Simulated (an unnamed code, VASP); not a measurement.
# In4Ga5N9 (In0.45Ga0.55N, wurtzite): VASP beside the unnamed code, part 2 of 2

Aim: how closely do two programs agree when they are given the same cell, functional and k mesh? The cell is invented: As first built, before any earlier steps moved the atoms or strained the cell (in the runner's words): 3x3x1 conventional cells of the GaN type (36 atoms: 18 N, 10 Ga, 8 In); Ga/In share their sites, one random draw; start lattice by linear mixing of the end members' cells; atoms moved at random by 0.02 A. It may not be a known or stable phase. Of the first pair: The structure shown is the start of the unnamed-code relaxation below; VASP solves that cell, so the two are compared at the walk's first step.

VASP 6.6.1 and the unnamed code.

So far: The starting structure; the unnamed code: relaxation, PBE.

## (3) VASP: single point, PBE, start cell, pair 1

Level of this step: PBE; plane waves and PAW (N, Ga_d, In_d); invented cell (VASP).

The same cell, functional, mesh and smearing now go to VASP, with its own data sets.

Lines of VASP's logs that name or quote its potential files are left out.

Contents of INCAR:

```
SYSTEM = In4Ga5N9
PREC = Accurate
ENCUT = 520
EDIFF = 1E-06
NELM = 120
ISMEAR = -1
SIGMA = 0.01
LREAL = Auto
ALGO = Normal
GGA = PE
NBANDS = 188
LORBIT = 11
LWAVE = .FALSE.
LCHARG = .FALSE.
ISIF = 2
LASPH = .TRUE.
GGA_COMPAT = .FALSE.
EFERMI = MIDGAP
KPAR = 4
```

Contents of POSCAR:

```
In4Ga5N9
1.0
   10.0165500000      0.0000000000      0.0000000000
   -5.0082700000      8.6745900000      0.0000000000
    0.0000000000      0.0000000000      5.4031500000
N Ga In
18 10 8
Direct
    0.1119516221      0.2224658456      0.3715610338
    0.2229684456      0.1127084969      0.8700110121
    0.1080135695      0.5511730237      0.3702284778
    0.2182687284      0.4439057062      0.8703071357
    0.1118265402      0.8892524027      0.3743186845
    0.2165857054      0.7765439058      0.8748230199
    0.4429101794      0.2186846871      0.3732267289
    0.5526707399      0.1092501202      0.8789317343
    0.4427888035      0.5554844667      0.3782608293
    0.5542669886      0.4441939043      0.8754152670
    0.4431589270      0.8860591682      0.3752810860
    0.5564969064      0.7742152655      0.8781729176
    0.7772744886      0.2207366573      0.3824065591
    0.8890337265      0.1083509422      0.8752857130
    0.7787081053      0.5551155732      0.3775390282
    0.8895270250      0.4459807322      0.8803198134
    0.7766582052      0.8893561540      0.3732822520
    0.8877743339      0.7750452759      0.8728612013
    0.1117541611      0.2242872574      0.0042382684
    0.1075502786      0.5537206946      0.0023874962
    0.2177040821      0.4433754218      0.4996344725
    0.1144142480      0.8904743625      0.9987877442
    0.4434231187      0.2216473632      0.0056448553
    0.5543510819      0.1104144403      0.5013186752
    0.4439862964      0.5551040453      0.9958820318
    0.8883466613      0.1100916585      0.5043169262
    0.8901692198      0.4443898789      0.5024661540
    0.7783111901      0.8913043729      0.9999722384
    0.2218981395      0.1081319117      0.5012816598
    0.2165037925      0.7730855291      0.4988756559
    0.5539492831      0.4448164121      0.5083145943
    0.4420593397      0.8874540468      0.0007588166
    0.5563391051      0.7773739162      0.4992458103
    0.7797855570      0.2234226632      0.9961781553
    0.7776596477      0.5556343297      0.9961041244
    0.8884185449      0.7757945909      0.5035951251
```

Contents of KPOINTS:

```
Automatic mesh
0
Gamma
2 2 4
0 0 0
```

The projector-augmented-wave data sets are N, Ga_d and In_d (PBE family, release 64).

The run is started by

```sh
$ mpirun -np 4 vasp_std
```

Numbers of over 12 decimals in the logs are rounded to 6 here.

The log of the run:

```text
[banner, memory and clock lines left out]
running    4 mpi-ranks, on    1 nodes
[...]
LDA part: xc-table for (Slater+PW92), standard interpolation
 POSCAR, INCAR and KPOINTS ok, starting setup
[...]
entering main loop
       N       E                     dE             d eps       ncg     rms          rms(c)
DAV:   1     0.563300838081E+04    0.56330E+04   -0.12683E+05  4584   0.289E+03
DAV:   2     0.138152365456E+04   -0.42515E+04   -0.40584E+04  4512   0.868E+02
DAV:   3     0.231926530496E+02   -0.13583E+04   -0.12868E+04  5288   0.346E+02
DAV:   4    -0.218163621886E+03   -0.24136E+03   -0.23500E+03  5736   0.139E+02
[...]
DAV:  16    -0.201470890900E+03    0.97974E-05   -0.91880E-05  6936   0.673E-02    0.139E-02
DAV:  17    -0.201470892097E+03   -0.11967E-05   -0.26301E-05  6056   0.323E-02    0.659E-03
DAV:  18    -0.201470891924E+03    0.17223E-06   -0.37838E-06  3832   0.240E-02
   1 F= -.20147089E+03 E0= -.20147089E+03  d E =-.576821E-15
```

Hardware: 4 MPI ranks of AMD EPYC 9R45 (Zen 5), shared host.

From OUTCAR (step 3):

```text
  Total       24.6739834     27.8336652     35.2161498     -0.7813620     -0.5303968     -0.0128176
  in kB       84.2045784     94.9875829    120.1816909     -2.6665437     -1.8100783     -0.0437423
  external PRESSURE =      99.7912841 kB  Pullay stress =       0.0000000 kB

 POSITION                                       TOTAL-FORCE (eV/Angst)
 -----------------------------------------------------------------------------------
      0.00720      1.92980      2.00760        -2.065657      1.083119     -0.376926
      1.66890      0.97770      4.70080        -0.038965      0.019201      3.708426
     -1.67850      4.78120      2.00040        -0.007695     -2.165568     -0.473404
     -0.03690      3.85070      4.70240         0.183444      0.139733      0.314156
     -3.33350      7.71390      2.02250        -0.283572     -0.372662     -2.677648
     -1.71970      6.73620      4.72680        -1.431100     -1.223483      2.037630
      3.34120      1.89700      2.01660         2.230093     -0.449816     -1.295294
      4.98870      0.94770      4.74900        -1.769940      1.593711     -1.712870
      1.65320      4.81860      2.04380        -2.144908     -1.548493     -1.899717
      3.32720      3.85320      4.73000        -2.093310     -1.354471      2.809685
      0.00130      7.68620      2.02770        -0.443040      2.385026      1.497742
      1.69670      6.71600      4.74490         1.563220     -0.794470      1.775739
      6.68010      1.91480      2.06620        -0.035386      0.064120      2.028746
      8.36240      0.93990      4.72930         1.916615     -0.914955     -0.688543
[...]
-----------------------------------------------------------------------------------
    total drift:                                0.010852      0.007116      0.026623

  FREE ENERGIE OF THE ION-ELECTRON SYSTEM (eV)
  ---------------------------------------------------
  free  energy   TOTEN  =      -201.4708919244 eV

  energy  without entropy=     -201.4708919244  energy(sigma->0) =     -201.47089192

[... 3 further parts left out ...]
[key lines of the parts left out:]
E-fermi :   6.5603
```

The run ends at a pressure of 9.98 GPa, with forces up to 4.0 eV/Å.

## (4) Comparison

Known differences besides the potentials themselves: the cutoff is 420 eV in the unnamed code and 520 eV in VASP (PREC = Accurate, projectors in real space). Total energies have different zeros and are not compared.

Forces on 10 of the 36 atoms, those with the largest forces and the largest differences (eV/Å; atoms numbered as in POSCAR):

```
atom         unnamed x, y, z            VASP x, y, z
  N2    -0.038, 0.017, 3.717    -0.039, 0.019, 3.708
  N8   -1.771, 1.595, -1.712   -1.770, 1.594, -1.713
  N9  -2.146, -1.549, -1.903  -2.145, -1.548, -1.900
 N10   -2.093, -1.355, 2.819   -2.093, -1.354, 2.810
 N16    2.308, 1.028, -1.986    2.308, 1.027, -1.983
 N17    0.583, 2.404, -1.482    0.579, 2.402, -1.482
 N18    -0.059, 3.114, 2.553    -0.062, 3.108, 2.546
In29   -0.363, 0.475, -0.946   -0.368, 0.461, -0.926
In32   0.049, -0.370, -0.417   0.054, -0.372, -0.397
In35   -0.177, -0.063, 0.719   -0.182, -0.046, 0.705
```

The forces differ by 5.4 meV/Å r.m.s., which is 0.5 % of the r.m.s. force of 1.199 eV/Å (both taken over all components).

## (5) the unnamed code: relaxation, PBE

This run makes the geometry at which the two programs are then compared. The cell compared in this pair holds 487.16 Å³, against 469.48 Å³ for the pair before.

The structure compared here is the end of the unnamed-code relaxation.

This is the run of step 2 again, met here at its other cell.

## (6) VASP: single point, PBE, relaxed cell, pair 2

The same cell, functional, mesh and smearing now go to VASP, with its own data sets.

INCAR: that of step 3 with these lines changed.

```diff
@@ -2,3 +2,3 @@
 PREC = Accurate
-ENCUT = 520
+ENCUT = 600
 EDIFF = 1E-06
```

Contents of POSCAR:

```
In4Ga5N9
1.0
   10.1367780000     -0.0058600000      0.0016190000
   -5.0734580000      8.7815660000      0.0018750000
    0.0008730000      0.0016720000      5.4745350000
N Ga In
18 10 8
Direct
    0.1016200000      0.2292000000      0.3634700000
    0.2205400000      0.1121800000      0.8996700000
    0.1015500000      0.5370100000      0.3622600000
    0.2194500000      0.4425100000      0.8663800000
    0.1132900000      0.8905300000      0.3562800000
    0.2047200000      0.7674000000      0.8971300000
    0.4508900000      0.2125000000      0.3579800000
    0.5483300000      0.1220000000      0.8601200000
    0.4227800000      0.5449300000      0.3618400000
    0.5373400000      0.4355100000      0.8971900000
    0.4521900000      0.9043800000      0.3940300000
    0.5644600000      0.7680900000      0.8982600000
    0.7774800000      0.2207200000      0.4008600000
    0.8975900000      0.1043900000      0.8622800000
    0.7854900000      0.5457200000      0.3943600000
    0.9048500000      0.4495100000      0.8596600000
    0.7869800000      0.9081400000      0.3591300000
    0.8964600000      0.7924600000      0.8953800000
    0.1103400000      0.2231500000      0.9972300000
    0.1102700000      0.5495200000      0.9980200000
    0.2124600000      0.4390400000      0.4945700000
    0.1107600000      0.8917100000      0.0027600000
    0.4387800000      0.2193900000      0.0010300000
    0.5587500000      0.1162200000      0.5007000000
    0.4346400000      0.5483500000      0.0000300000
    0.8908100000      0.1155100000      0.4974800000
    0.8922900000      0.4382300000      0.5004400000
    0.7848100000      0.8938500000      0.0002600000
    0.2217100000      0.1154100000      0.4986300000
    0.2164200000      0.7693000000      0.4991000000
    0.5490600000      0.4385700000      0.4992200000
    0.4437900000      0.8903900000      0.9988900000
    0.5577100000      0.7768000000      0.4990400000
    0.7799400000      0.2203400000      0.9994600000
    0.7790400000      0.5541800000      0.9980300000
    0.8899100000      0.7818900000      0.5000700000
```

KPOINTS is that of step 3.

The run is started by

```sh
$ mpirun -np 4 vasp_std
```

The log of the run:

```text
[... set-up lines as in an earlier step ...]
 entering main loop
       N       E                     dE             d eps       ncg     rms          rms(c)
DAV:   1     0.593154059965E+04    0.59315E+04   -0.13834E+05  4624   0.311E+03
DAV:   2     0.149484792462E+04   -0.44367E+04   -0.42187E+04  4512   0.942E+02
DAV:   3     0.479081147912E+02   -0.14469E+04   -0.13717E+04  5320   0.367E+02
DAV:   4    -0.216603987192E+03   -0.26451E+03   -0.25667E+03  5536   0.149E+02
[...]
DAV:  17    -0.205991405373E+03    0.60732E-06   -0.35410E-05  6168   0.745E-02    0.972E-03
DAV:  18    -0.205991407169E+03   -0.17967E-05   -0.23094E-05  6288   0.276E-02    0.791E-03
DAV:  19    -0.205991407181E+03   -0.11452E-07   -0.47966E-06  3928   0.147E-02
   1 F= -.20599141E+03 E0= -.20599141E+03  d E =-.415204E-12
```

OUTCAR, selected parts (step 6):

```text
  Total        0.1630447      0.2023065      0.2120401      0.0201751     -0.0023296     -0.0134478
  in kB        0.5362202      0.6653442      0.6973560      0.0663518     -0.0076615     -0.0442271
  external PRESSURE =       0.6329735 kB  Pullay stress =       0.0000000 kB

 POSITION                                       TOTAL-FORCE (eV/Angst)
 -----------------------------------------------------------------------------------
     -0.13242      2.01275      1.99042        -0.004613      0.007342      0.002814
      1.66721      0.98533      4.92584         0.002417      0.004894      0.001354
     -1.69479      4.71580      1.98438         0.003430     -0.006714      0.000161
     -0.01978      3.88609      4.74421         0.001989      0.004460     -0.002963
     -3.36936      7.82018      1.95232         0.001407     -0.000065     -0.017288
     -1.81739      6.73927      4.91314        -0.000458     -0.006051      0.002586
      3.49277      1.86404      1.96090         0.010777     -0.005394     -0.008121
      4.94009      1.06958      4.70987        -0.005102      0.003315     -0.007304
      1.52126      4.78347      1.98261        -0.003808     -0.001745     -0.000152
      3.23814      3.82281      4.91338        -0.007301      0.000464      0.005205
     -0.00424      7.93988      2.15956         0.000705      0.014439      0.009550
      1.82572      6.74323      4.91991         0.003619     -0.003267      0.004291
      6.76168      1.93438      2.19619         0.000500     -0.000753      0.005163
      8.56981      0.91289      4.72223         0.001465     -0.005186     -0.003308
[...]
-----------------------------------------------------------------------------------
    total drift:                                0.001697     -0.010428     -0.011235

  FREE ENERGIE OF THE ION-ELECTRON SYSTEM (eV)
  ---------------------------------------------------
  free  energy   TOTEN  =      -205.9914071808 eV

  energy  without entropy=     -205.9914071808  energy(sigma->0) =     -205.99140718

[... 1 part as in an earlier step ...]

[... 2 further parts left out ...]
[key lines of the parts left out:]
E-fermi :   5.9823
```

The run ends at a pressure of 0.06 GPa, with forces up to 0.017 eV/Å.

## (7) Differences

What differs besides the data sets and the points named for the pairs above, as far as they apply: the cutoff is 420 eV in the unnamed code and 600 eV in VASP (PREC = Accurate, projectors in real space); the unnamed code's pressure holds a Pulay correction, VASP's none. Total energies have different zeros and are not compared.

Compared:

```
              quantity  unnamed  VASP  difference
        pressure (GPa)    0.00   0.06       -0.06
gap on the k mesh (eV)   0.522  0.517      +0.005
```

The largest component of a force difference here is 17 meV/Å. A gap on the mesh is an upper bound, since the band edges may lie between its points.

## (8) Summary of results

```
r.m.s. force difference (single point, PBE, start cell, pair 1)           : 0.45 % of the r.m.s. force
difference in gap on the k mesh (single point, PBE, relaxed cell, pair 2) : 0.0048 eV
```

What this shows: The r.m.s. force difference is 0.45 % of the r.m.s. force (single point, PBE, start cell, pair 1), within the 3 % picked in this series as the mark of a large difference. Such differences can come from data sets, numerical settings and the points named under the comparisons, not from the functional's error against experiment.

[Lines on the potential files, build, host, timing and source positions are cut from VASP's logs without a mark.]

[Logs are printed without paths, hosts, clocks, repeated set-up lines and the standing remarks that a program may print on its own settings, such as how far it seeks lower states.]

[Hosts, paths, dates, database ids (printed as entryN), source tags and the programs' standing remarks are cut or masked in the printed files.]

[VASP runs that did not converge can be left out without a line of their own.]
